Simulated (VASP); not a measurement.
# NbRh (P4/mmm) in VASP: settings compared, part 2 of 2

VASP 6.6.1.

## (3) Single point, r2SCAN

The input, POSCAR:

```
NbRh
1.0
    2.8253057500      0.0000000000      0.0000000000
    0.0000000000      2.8253057500      0.0000000000
    0.0000000000      0.0000000000      3.7866254800
Rh Nb
1 1
Direct
    0.5000000000      0.5000000000      0.5000000000
    0.0000000000      0.0000000000      0.0000000000
```

The input, INCAR.step1:

```
SYSTEM = NbRh
PREC = Accurate
ENCUT = 550
ISMEAR = -1
SIGMA = 0.0821
LREAL = .FALSE.
LASPH = .TRUE.
NELM = 120
NBANDS = 21
GGA = PE
ALGO = Normal
EDIFF = 1E-5
LWAVE = .TRUE.
LCHARG = .FALSE.
GGA_COMPAT = .FALSE.
```

The input, INCAR.step2:

```
SYSTEM = NbRh
PREC = Accurate
ENCUT = 550
EDIFF = 1E-6
ISMEAR = -1
SIGMA = 0.0821
LREAL = .FALSE.
LASPH = .TRUE.
NELM = 120
ALGO = Normal
ISIF = 2
LWAVE = .FALSE.
LCHARG = .TRUE.
METAGGA = R2SCAN
LMIXTAU = .TRUE.
LELF = .TRUE.
LVHAR = .TRUE.
NBANDS = 21
ISTART = 1
GGA_COMPAT = .FALSE.
```

The input, KPOINTS:

```
Automatic mesh
0
G
  6 6 5
  0 0 0
```

Potentials or basis: VASP PAW PBE potentials, release 64 (Rh_pv, Nb_sv).

Started as:

```
> cat potpaw_PBE.64/Rh_pv/POTCAR potpaw_PBE.64/Nb_sv/POTCAR > POTCAR
> cp INCAR.step1 INCAR
> mpirun -np 1 vasp_std > vasp.out
> cp INCAR.step2 INCAR
> mpirun -np 1 vasp_std > vasp.out
```

OUTCAR:

```text
SYSTEM = NbRh
   PREC = Accurate
   ENCUT = 550
   EDIFF = 1E-6
   ISMEAR = -1
   LREAL = .FALSE.
   LASPH = .TRUE.
   NELM = 120
   ISIF = 2
   METAGGA = R2SCAN
   ISTART = 1

 ion  position               nearest neighbor table
   1  0.500  0.500  0.500-   2 2.75   2 2.75   2 2.75   2 2.75   2 2.75   2 2.75   2 2.75   2 2.75

   2  0.000  0.000  0.000-   1 2.75   1 2.75   1 2.75   1 2.75   1 2.75   1 2.75   1 2.75   1 2.75

  LATTYP: Found a simple tetragonal cell.
 ALAT       =     2.8253057500
 C/A-ratio  =     1.3402533443

  Lattice vectors:

 A1 = (   2.8253057500,   0.0000000000,   0.0000000000)
 A2 = (   0.0000000000,   2.8253057500,   0.0000000000)
 A3 = (   0.0000000000,   0.0000000000,   3.7866254800)

Analysis of symmetry for initial positions (statically):
=====================================================================
 Subroutine PRICEL returns:
 Original cell was already a primitive cell.

[... 163 lines left out ...]
  ext. energy  EPLUGINS =         0.00000000
  ---------------------------------------------------
  free energy    TOTEN  =       -49.85692051 eV

  energy without entropy =      -49.81321509  energy(sigma->0) =      -49.83506780

 E-fermi :  12.5312     XC(G=0): -14.6547

 val. band max:       12.5308391027   @ k =   0.3333   0.0000   0.4000
 cond. band min:      12.5678919615   @ k =   0.1667   0.0000   0.2000
 fundamental gap:      0.0370528587
 Fermi energy:        12.5312350082

 k-point     1 :       0.0000    0.0000    0.0000
  band No.  band energies     occupation
      1     -44.3219      2.00000
      2     -35.6525      2.00000
      3     -35.4325      2.00000
      4     -35.4325      2.00000
      5     -19.7055      2.00000
      6     -19.0769      2.00000
[... 565 lines left out ...]
     20      23.3761      0.00000
     21      24.4093      0.00000

 [... further k-points ...]

------------------------ aborting loop because EDIFF is reached ----------------------------------------

  FORCE on cell =-STRESS in cart. coord.  units (eV):
  Direction    XX          YY          ZZ          XY          YZ          ZX
  --------------------------------------------------------------------------------------
  -------------------------------------------------------------------------------------
  Total        1.5000773      1.5000773      2.3498567      0.0000000      0.0000000      0.0000000
  in kB       79.5135194     79.5135194    124.5571587      0.0000000      0.0000000      0.0000000
  external PRESSURE =      94.5280658 kB  Pullay stress =       0.0000000 kB

 VOLUME and BASIS-vectors are now :
 -----------------------------------------------------------------------------
  energy-cutoff  :      550.00
  volume of cell :       30.23
      direct lattice vectors                 reciprocal lattice vectors
     2.825305750  0.000000000  0.000000000     0.353943993  0.000000000  0.000000000
     0.000000000  2.825305750  0.000000000     0.000000000  0.353943993  0.000000000
     0.000000000  0.000000000  3.786625480     0.000000000  0.000000000  0.264087379

 POSITION                                       TOTAL-FORCE (eV/Angst)
 -----------------------------------------------------------------------------------
      1.41265      1.41265      1.89331         0.000000      0.000000      0.000000
      0.00000      0.00000      0.00000         0.000000      0.000000      0.000000
 -----------------------------------------------------------------------------------
    total drift:                                0.000000      0.000000     -0.000000

  FREE ENERGIE OF THE ION-ELECTRON SYSTEM (eV)
  ---------------------------------------------------
  free  energy   TOTEN  =       -49.8569205109 eV

  energy  without entropy=      -49.8132150950  energy(sigma->0) =      -49.83506780
```

OUTCAR.step1:

```text
SYSTEM = NbRh
   PREC = Accurate
   ENCUT = 550
   ISMEAR = -1
   LREAL = .FALSE.
   LASPH = .TRUE.
[... 799 lines left out ...]
      1.41265      1.41265      1.89331         0.000000      0.000000      0.000000
      0.00000      0.00000      0.00000         0.000000      0.000000      0.000000
 -----------------------------------------------------------------------------------
    total drift:                                0.000000      0.000000     -0.000000

  FREE ENERGIE OF THE ION-ELECTRON SYSTEM (eV)
  ---------------------------------------------------
  free  energy   TOTEN  =       -18.2623639405 eV

  energy  without entropy=      -18.2143207541  energy(sigma->0) =      -18.23834235
```

It took 76 s on 1 thread of Intel Xeon 8481C, shared host; peak memory 0.16 GiB.

Results:

| Item | Value |
| --- | --- |
| Free energy | -49.8569 eV |
| Pressure | 9.5 GPa |
| Band gap on the k mesh | zero (bands 14 and 15 overlap by 5.03 eV) |

Levels at points of the mesh, in eV from the Fermi level:
```csv
k point,band 10,band 11,band 12,band 13,band 14,band 15,band 16,band 17,band 18,band 19
"(0.00, 0.00, 0.00)",-5.59,-2.65,-2.65,-1.18,-1.02,1.16,4.26,4.26,4.58,4.66
"(0.50, 0.00, 0.00)",-3.54,-3.31,-2.24,-1.88,-1.69,-1.66,1.31,2.61,2.85,7.49
"(0.50, 0.50, 0.00)",-5.50,-5.50,0.42,1.36,3.37,3.37,3.74,3.74,3.97,6.19
```

Caveat: the k points lie up to 0.37 Å⁻¹ apart, too coarse for converged energies and pressures of a metal; the PAW data sets were made with another functional, which shifts forces and pressure a little.

## (4) Single point, r2SCAN

POSCAR is that of step 3.

The input, INCAR.step1:

```
SYSTEM = NbRh
PREC     = Accurate       ! precision mode
ENCUT    = 550            ! plane-wave cutoff, eV
ISMEAR   = 0              ! smearing method
SIGMA    = 0.01           ! smearing width, eV
LREAL    = .False.        ! projectors in reciprocal space
LASPH    = .True.         ! aspherical terms in the spheres
NELM     = 120            ! most SCF steps
NBANDS   = 21             ! bands
GGA      = PE             ! functional
ALGO     = Normal         ! electronic algorithm
EDIFF    = 1E-5           ! SCF threshold, eV
LWAVE    = .True.         ! write WAVECAR
LCHARG   = .False.        ! write CHGCAR
GGA_COMPAT= .False.
```

The input, INCAR.step2:

```
SYSTEM = NbRh
PREC     = Accurate       ! precision mode
ENCUT    = 550            ! plane-wave cutoff, eV
EDIFF    = 1E-6           ! SCF threshold, eV
ISMEAR   = 0              ! smearing method
SIGMA    = 0.01           ! smearing width, eV
LREAL    = .False.        ! projectors in reciprocal space
LASPH    = .True.         ! aspherical terms in the spheres
NELM     = 120            ! most SCF steps
ALGO     = Normal         ! electronic algorithm
ISIF     = 2              ! what is computed and relaxed
LWAVE    = .False.        ! write WAVECAR
LCHARG   = .False.        ! write CHGCAR
METAGGA  = R2SCAN         ! meta-GGA
LMIXTAU  = .True.       
NBANDS   = 21             ! bands
ISTART   = 1            
GGA_COMPAT= .False.
```

The input, KPOINTS:

```
Automatic mesh
0
Gamma
  6 6 5
  0.5 0.5 0.5
```

Started as:

```
> cat potpaw_PBE.64/Rh_pv/POTCAR potpaw_PBE.64/Nb_sv/POTCAR > POTCAR
> cp INCAR.step1 INCAR
> mpirun -np 1 vasp_std > vasp.out
> cp INCAR.step2 INCAR
> mpirun -np 1 vasp_std > vasp.out
```

It took 45 s on 1 thread of Intel Xeon 8481C, shared host; peak memory 0.16 GiB.

Results (log left out):

```yaml
Free_energy: -49.8457 eV
Pressure: 9.1 GPa
Band_gap_on_the_k_mesh: zero (bands 14 and 15 overlap by 2.50 eV)
```

Stress tensor (GPa, compression positive):
```
9.39 0.00 0.00
0.00 9.39 0.00
0.00 0.00 8.46
```

Levels at points of the mesh, in eV from the Fermi level:
| k point | band 11 | band 12 | band 13 | band 14 | band 15 | band 16 | band 17 | band 18 |
| --- | --- | --- | --- | --- | --- | --- | --- | --- |
| (0.08, 0.08, 0.10) | -2.43 | -2.05 | -0.72 | -0.69 | 1.29 | 2.35 | 4.29 | 4.30 |

Caveat: the k points lie up to 0.37 Å⁻¹ apart, too coarse for converged energies and pressures of a metal; the PAW data sets were made with another functional, which shifts forces and pressure a little.

## (5) Overview

```csv
level,potentials or basis,spin,k mesh,cutoff (eV),smearing,gap on the mesh (eV),pressure (GPa)
LDA,"VASP PAW LDA potentials, release 64 (Rh_pv, Nb_sv)","non-collinear, zero start, SOC",6 × 6 × 5,500,fermi-dirac 0.0821 eV,-,-0.9
r2SCAN,"VASP PAW PBE potentials, release 64 (Rh_pv, Nb_sv)",off,6 × 6 × 5,550,fermi-dirac 0.0821 eV,none,9.5
r2SCAN,"VASP PAW PBE potentials, release 64 (Rh_pv, Nb_sv)",off,"6 × 6 × 5, shifted",550,gaussian 0.01 eV,none,9.1
```

Alike in all rows: task single point; cell as given.

Caveats: all runs use coarse meshes; the PAW data sets were made with another functional, which shifts forces and pressure a little (at least some runs).

Absolute energies hang on the potentials; compare differences alone.

The gap in the log of VASP goes by the Fermi energy; the results here count the filled bands.